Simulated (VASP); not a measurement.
# CsH (Pm-3m) in VASP: further runs

CsH is run at these levels: LDA; tasks: vibrations by perturbation theory.

All numbers are computed with VASP 6.6.1; they aren't measurements. Logs are shortened: lines on timing, memory, paths and dates and some standing lists are left out, and cuts for length are marked.

### 1 The cell of the first run

Symmetry: Pm-3m, No. 221, cubic system. Conventional cell: a = 3.639 Å, b = 3.639 Å, c = 3.639 Å, α = 90.00°, β = 90.00°, γ = 90.00°. Cs (site symmetry m-3m) has 8 H at 3.15 Å and 6 Cs at 3.64 Å within 4.1 Å. H (site symmetry m-3m) has 8 Cs at 3.15 Å and 6 H at 3.64 Å within 4.1 Å.

### 2 Vibrations by perturbation theory, LDA

The input, INCAR:

```
SYSTEM = CsH
  ALGO = Normal
  EDIFF = 1E-8
  ENCUT = 520
  IBRION = 8
  ISIF = 2
  ISMEAR = -1
  LASPH = .TRUE.
  LCHARG = .TRUE.
  LREAL = .FALSE.
  LWAVE = .FALSE.
  NBANDS = 12
  NELECT = 10.3
  NELM = 80
  NSW = 1
  PREC = Accurate
  SIGMA = 0.05
```

The input, KPOINTS:

```
k-points
0
G
  10 10 10
  0 0 0
```

The input, POSCAR:

```
CsH
1.0
    3.6385985973      0.0000000000      0.0000000000
    0.0000000000      3.6385985973      0.0000000000
    0.0000000000      0.0000000000      3.6385985973
Cs H
1 1
Direct
    0.0000000000      0.0000000000      0.0000000000
    0.5000000000      0.5000000000      0.5000000000
```

Potentials or basis: VASP PAW LDA potentials, release 64 (Cs_sv, H).

Command:

```
> cat potpaw_LDA.64/Cs_sv/POTCAR potpaw_LDA.64/H/POTCAR > POTCAR
> mpirun -np 1 vasp_std > vasp.out
```

OUTCAR:

```text
SYSTEM = CsH
   EDIFF = 1E-8
   ENCUT = 520
   IBRION = 8
   ISIF = 2
   ISMEAR = -1
   LASPH = .TRUE.
   LREAL = .FALSE.
   NELECT = 10.3
   NELM = 80
   NSW = 1
   PREC = Accurate

 ion  position               nearest neighbor table
   1  0.000  0.000  0.000-
   2  0.500  0.500  0.500-

  LATTYP: Found a simple cubic cell.
 ALAT       =     3.6385985973

  Lattice vectors:

 A1 = (   3.6385985973,   0.0000000000,   0.0000000000)
 A2 = (   0.0000000000,   3.6385985973,   0.0000000000)
 A3 = (   0.0000000000,   0.0000000000,   3.6385985973)

Analysis of symmetry for initial positions (statically):
=====================================================================
 Subroutine PRICEL returns:
 Original cell was already a primitive cell.

 Routine SETGRP: Setting up the symmetry group for a
 simple cubic supercell.

 Subroutine GETGRP returns: Found 48 space group operations
 (whereof 48 operations were pure point group operations)
 out of a pool of 48 trial point group operations.

The static configuration has the point symmetry O_h .

Analysis of symmetry for dynamics (positions and initial velocities):
=====================================================================
 Subroutine PRICEL returns:
 Original cell was already a primitive cell.

 Routine SETGRP: Setting up the symmetry group for a
 simple cubic supercell.

 Subroutine GETGRP returns: Found 48 space group operations
 (whereof 48 operations were pure point group operations)
 out of a pool of 48 trial point group operations.

The dynamic configuration has the point symmetry O_h .

 Subroutine INISYM returns: Found 48 space group operations
 (whereof 48 operations are pure point group operations),
 and found     1 'primitive' translations

----------------------------------------------------------------------------------------

                                     Primitive cell

  volume of cell :      48.1729

  direct lattice vectors                    reciprocal lattice vectors
     3.638598597  0.000000000  0.000000000     0.274831085  0.000000000  0.000000000
     0.000000000  3.638598597  0.000000000     0.000000000  0.274831085  0.000000000
     0.000000000  0.000000000  3.638598597     0.000000000  0.000000000  0.274831085

  length of vectors
     3.638598597  3.638598597  3.638598597     0.274831085  0.274831085  0.274831085

  position of ions in fractional coordinates (direct lattice)
     0.000000000  0.000000000  0.000000000
     0.500000000  0.500000000  0.500000000

  ion indices of the primitive-cell ions
   primitive index   ion index
                 1           1
                 2           2

----------------------------------------------------------------------------------------

 KPOINTS: k-points

Automatic generation of k-mesh.
 Grid dimensions read from file:
 generate k-points for:   10   10   10

 Generating k-lattice:

  Cartesian coordinates                     Fractional coordinates (reciprocal lattice)
     0.027483108  0.000000000  0.000000000     0.100000000  0.000000000  0.000000000
     0.000000000  0.027483108  0.000000000     0.000000000  0.100000000  0.000000000
     0.000000000  0.000000000  0.027483108     0.000000000  0.000000000  0.100000000

  Length of vectors
     0.027483108  0.027483108  0.027483108

  Shift w.r.t. Gamma in fractional coordinates (k-lattice)
     0.000000000  0.000000000  0.000000000
[... 80 lines left out ...]
   LEPSILON=     F    determine dielectric tensor
   LRPA    =     F    only Hartree local field effects (RPA)
 non-spin polarized calculation
  energy-cutoff  :      520.00
  volume of cell :       48.17
 maximum number of plane-waves:      1328
 NGX is ok and might be reduce to    28
   NGX = 13   NGY = 13   NGZ = 13

--------------------------------------- Ionic step        1  -------------------------------------------

 number of electron      10.2999999 magnetization

 Free energy of the ion-electron system (eV)
  ---------------------------------------------------
  ext. energy  EPLUGINS =         0.00000000
  ---------------------------------------------------
  free energy    TOTEN  =        -3.73523554 eV

  energy without entropy =       -3.72770913  energy(sigma->0) =       -3.73147233

 E-fermi :   4.2522     XC(G=0):  -8.9221

 val. band max:        4.2410026202   @ k =   0.4000   0.1000   0.0000
 cond. band min:       4.2522616079   @ k =   0.5000   0.3000   0.3000
 fundamental gap:      0.0112589877
 Fermi energy:         4.2522325675

 k-point     1 :       0.0000    0.0000    0.0000
  band No.  band energies     occupation
      1     -20.6467      2.00000
      2      -6.3749      2.00000
      3      -6.3749      2.00000
      4      -6.3749      2.00000
      5      -1.1241      2.00000
      6       4.1671      1.69150
      7       4.1671      1.69150
      8       9.3142      0.00000
      9      11.3981      0.00000
     10      11.3981      0.00000
     11      11.3981      0.00000
     12      12.1586      0.00000
[... 331 lines left out ...]
 k-point    24 :       0.3000    0.1000    0.1000
  band No.  band energies     occupation
      1     -20.4346      2.00000
      2      -7.8705      2.00000
      3      -6.4686      2.00000
      4      -6.4205      2.00000
      5       0.2928      2.00000
      6       5.0485      0.00000
      7       5.1854      0.00000
      8       7.5049      0.00000
      9       8.2094      0.00000
     10       9.7138      0.00000
     11      10.1915      0.00000
     12      13.0949      0.00000

 [... further k-points ...]

------------------------ aborting loop because EDIFF is reached ----------------------------------------

  FORCE on cell =-STRESS in cart. coord.  units (eV):
  Direction    XX          YY          ZZ          XY          YZ          ZX
  --------------------------------------------------------------------------------------
  -------------------------------------------------------------------------------------
  Total        1.5324349      1.5324349      1.5324349      0.0000000      0.0000000      0.0000000
  in kB       50.9671280     50.9671280     50.9671280      0.0000000      0.0000000      0.0000000
  external PRESSURE =      50.9671280 kB  Pullay stress =       0.0000000 kB

 VOLUME and BASIS-vectors are now :
 -----------------------------------------------------------------------------
  energy-cutoff  :      520.00
  volume of cell :       48.17
      direct lattice vectors                 reciprocal lattice vectors
     3.638598597  0.000000000  0.000000000     0.274831085  0.000000000  0.000000000
     0.000000000  3.638598597  0.000000000     0.000000000  0.274831085  0.000000000
     0.000000000  0.000000000  3.638598597     0.000000000  0.000000000  0.274831085

 POSITION                                       TOTAL-FORCE (eV/Angst)
 -----------------------------------------------------------------------------------
      0.00000      0.00000      0.00000         0.000000      0.000000      0.000000
      1.81930      1.81930      1.81930         0.000000      0.000000      0.000000
 -----------------------------------------------------------------------------------
    total drift:                                0.000000      0.000000     -0.000000

  FREE ENERGIE OF THE ION-ELECTRON SYSTEM (eV)
  ---------------------------------------------------
  free  energy   TOTEN  =        -3.7352355433 eV

  energy  without entropy=       -3.7277091259  energy(sigma->0) =       -3.73147233

[... ionic steps 2 to 3 ...]

--------------------------------------- Ionic step        4  -------------------------------------------

------------------------ aborting loop because EDIFF is reached ----------------------------------------

[... ionic steps 5 to 6 ...]

--------------------------------------- Ionic step        7  -------------------------------------------

 Free energy of the ion-electron system (eV)
  ---------------------------------------------------
  ---------------------------------------------------
  free energy    TOTEN  =        -0.01572208 eV

  energy without entropy =       -0.01572208

------------------------ aborting loop because EDIFF is reached ----------------------------------------

 INTERNAL STRAIN TENSOR  FOR ION    2  DIRECTION 1   (eV/Angst):
 -----------------------------------------------------------------------------
     0.00742  0.00000 -0.00000
    -0.00000 -0.00092  0.00000
     0.00000  0.00000 -0.00092

 INTERNAL STRAIN TENSOR FOR ION    2 for displacements in x,y,z  (eV/Angst):
          X           Y           Z          XY          YZ          ZX
  --------------------------------------------------------------------------------
  x     0.00000     0.00000     0.00000     0.00000     0.00000     0.00000
  y     0.00000     0.00000     0.00000     0.00000     0.00000     0.00000
  z     0.00000     0.00000     0.00000     0.00000     0.00000     0.00000

 SECOND DERIVATIVES (NOT SYMMETRIZED)
 ------------------------------------
               1X          1Y          1Z          2X          2Y          2Z
  1X    -0.571542   -0.000000   -0.000000    0.571542    0.000000    0.000000
  1Y    -0.000000   -0.571542   -0.000000    0.000000    0.571542    0.000000
  1Z     0.000000    0.000000   -0.571542    0.000000   -0.000000    0.571542
  2X     0.568592   -0.000000    0.000000   -0.568592    0.000000   -0.000000
  2Y     0.000000    0.568592    0.000000   -0.000000   -0.568592   -0.000000
  2Z    -0.000000    0.000000    0.568592    0.000000   -0.000000   -0.568592

 Eigenvectors and eigenvalues of the dynamical matrix
 ----------------------------------------------------

   1 f  =   11.832794 THz    74.347637 2PiTHz  394.699518 cm-1    48.936481 meV
             X         Y         Z           dx          dy          dz
      0.000000  0.000000  0.000000     0.045552    0.073700    0.000000
      1.819299  1.819299  1.819299    -0.523777   -0.847438    0.000000
[... 21 lines left out ...]
   6 f/i=    0.002642 THz     0.016602 2PiTHz    0.088138 cm-1     0.010928 meV
             X         Y         Z           dx          dy          dz
      0.000000  0.000000  0.000000    -0.000138   -0.995762   -0.030838
      1.819299  1.819299  1.819299    -0.000012   -0.086600   -0.002682

--------------------------------------------------------------------------------------------------------

 ELASTIC MODULI CONTR FROM IONIC RELAXATION (kBar)
 Direction    XX          YY          ZZ          XY          YZ          ZX
 --------------------------------------------------------------------------------
 XX           0.0000      0.0000      0.0000      0.0000      0.0000      0.0000
 YY           0.0000      0.0000      0.0000      0.0000      0.0000      0.0000
 ZZ           0.0000      0.0000      0.0000      0.0000      0.0000      0.0000
 XY           0.0000      0.0000      0.0000      0.0000      0.0000      0.0000
 YZ           0.0000      0.0000      0.0000      0.0000      0.0000      0.0000
 ZX           0.0000      0.0000      0.0000      0.0000      0.0000      0.0000
 --------------------------------------------------------------------------------
```

Run time: 82 s. Hardware: 1 thread of Intel Xeon Platinum 8488C (Sapphire Rapids), shared host; peak memory 0.29 GiB.

What came out:

```yaml
Highest_phonon_frequency_at_Γ_LO-TO_splitting_left_out: 395 cm⁻¹
```

Phonon frequencies in cm⁻¹ (negative: imaginary):
| q point | frequencies |
| --- | --- |
| (0.000, 0.000, 0.000) | 0 0 0 395 395 395 |

Caveat: the cell carries a net charge on a neutralising background, which shifts energy and pressure; the cell wasn't relaxed at this level first, which shifts response properties; the cell is charged against a uniform background, so pressure and absolute levels hang on convention; spin-orbit coupling is left out, which moves the levels of the heavy elements.

### 3 Vibrations by perturbation theory, LDA

The input, INCAR:

```
ALGO = Normal ; EDIFF = 1E-8
ENCUT = 520 ; IBRION = 8
ISIF = 2 ; ISMEAR = -1
LASPH = True ; LCHARG = False
LREAL = False ; LWAVE = False
NBANDS = 12 ; NELECT = 9.96
NELM = 60 ; NSW = 1
PREC = Accurate ; SIGMA = 0.05
```

The input, KPOINTS:

```
k-points
0
Gamma
  10 10 10
```

POSCAR is that of step 2.

Potentials or basis: VASP PAW LDA potentials, release 64 (Cs_sv, H).

Command:

```
> cat potpaw_LDA.64/Cs_sv/POTCAR potpaw_LDA.64/H/POTCAR > POTCAR
> mpirun -np 1 vasp_std > vasp.out
```

OUTCAR:

```text
EDIFF = 1E-8
   ENCUT = 520
   IBRION = 8
   ISIF = 2
   ISMEAR = -1
   LASPH = True
   LREAL = False
   NELECT = 9.96
   NELM = 60
   NSW = 1
   PREC = Accurate

 ion  position               nearest neighbor table
   1  0.000  0.000  0.000-
   2  0.500  0.500  0.500-

  LATTYP: Found a simple cubic cell.
 ALAT       =     3.6385985973

  Lattice vectors:

 A1 = (   3.6385985973,   0.0000000000,   0.0000000000)
 A2 = (   0.0000000000,   3.6385985973,   0.0000000000)
 A3 = (   0.0000000000,   0.0000000000,   3.6385985973)

Analysis of symmetry for initial positions (statically):
=====================================================================
 Subroutine PRICEL returns:
 Original cell was already a primitive cell.

 Routine SETGRP: Setting up the symmetry group for a
 simple cubic supercell.
[... 586 lines left out ...]

  energy without entropy =       -0.01571627

------------------------ aborting loop because EDIFF is reached ----------------------------------------

 INTERNAL STRAIN TENSOR  FOR ION    2  DIRECTION 1   (eV/Angst):
 -----------------------------------------------------------------------------
    -0.00703  0.00000 -0.00000
    -0.00000  0.00605 -0.00000
     0.00000 -0.00000  0.00605

 INTERNAL STRAIN TENSOR FOR ION    2 for displacements in x,y,z  (eV/Angst):
          X           Y           Z          XY          YZ          ZX
  --------------------------------------------------------------------------------
  x     0.00000     0.00000     0.00000     0.00000     0.00000     0.00000
  y     0.00000     0.00000     0.00000     0.00000     0.00000     0.00000
  z     0.00000     0.00000     0.00000     0.00000     0.00000     0.00000

 SECOND DERIVATIVES (NOT SYMMETRIZED)
 ------------------------------------
               1X          1Y          1Z          2X          2Y          2Z
  1X    -0.671059    0.000000   -0.000000    0.671059   -0.000000    0.000000
  1Y     0.000000   -0.671059   -0.000000   -0.000000    0.671059    0.000000
  1Z    -0.000000   -0.000000   -0.671059    0.000000    0.000000    0.671059
  2X     0.668197   -0.000000   -0.000000   -0.668197    0.000000    0.000000
  2Y    -0.000000    0.668197    0.000000    0.000000   -0.668197   -0.000000
  2Z    -0.000000   -0.000000    0.668197    0.000000    0.000000   -0.668197

 Eigenvectors and eigenvalues of the dynamical matrix
 ----------------------------------------------------

   1 f  =   12.827376 THz    80.596783 2PiTHz  427.875221 cm-1    53.049742 meV
             X         Y         Z           dx          dy          dz
      0.000000  0.000000  0.000000    -0.079307   -0.034791   -0.000000
      1.819299  1.819299  1.819299     0.912319    0.400217   -0.000000
[... 21 lines left out ...]
   6 f/i=    0.002365 THz     0.014857 2PiTHz    0.078875 cm-1     0.009779 meV
             X         Y         Z           dx          dy          dz
      0.000000  0.000000  0.000000    -0.177426   -0.979092   -0.048979
      1.819299  1.819299  1.819299    -0.015424   -0.085112   -0.004258

--------------------------------------------------------------------------------------------------------

 ELASTIC MODULI CONTR FROM IONIC RELAXATION (kBar)
 Direction    XX          YY          ZZ          XY          YZ          ZX
 --------------------------------------------------------------------------------
 XX           0.0000      0.0000      0.0000      0.0000      0.0000      0.0000
 YY           0.0000      0.0000      0.0000      0.0000      0.0000      0.0000
 ZZ           0.0000      0.0000      0.0000      0.0000      0.0000      0.0000
 XY           0.0000      0.0000      0.0000      0.0000      0.0000      0.0000
 YZ           0.0000      0.0000      0.0000      0.0000      0.0000      0.0000
 ZX           0.0000      0.0000      0.0000      0.0000      0.0000      0.0000
 --------------------------------------------------------------------------------
```

It took 1.8 min on 1 thread of Intel Xeon Platinum 8488C (Sapphire Rapids), shared host; peak memory 0.3 GiB.

What came out:

```
Highest phonon frequency at Γ, LO-TO splitting left out : 428 cm⁻¹
```

Phonon frequencies in cm⁻¹ (negative: imaginary):
```
              q point        frequencies
(0.000, 0.000, 0.000)  0 0 0 428 428 428
```

Caveat: the cell carries a net charge on a neutralising background, which shifts energy and pressure; the cell is charged against a uniform background, so pressure and absolute levels hang on convention; spin-orbit coupling is left out, which moves the levels of the heavy elements.
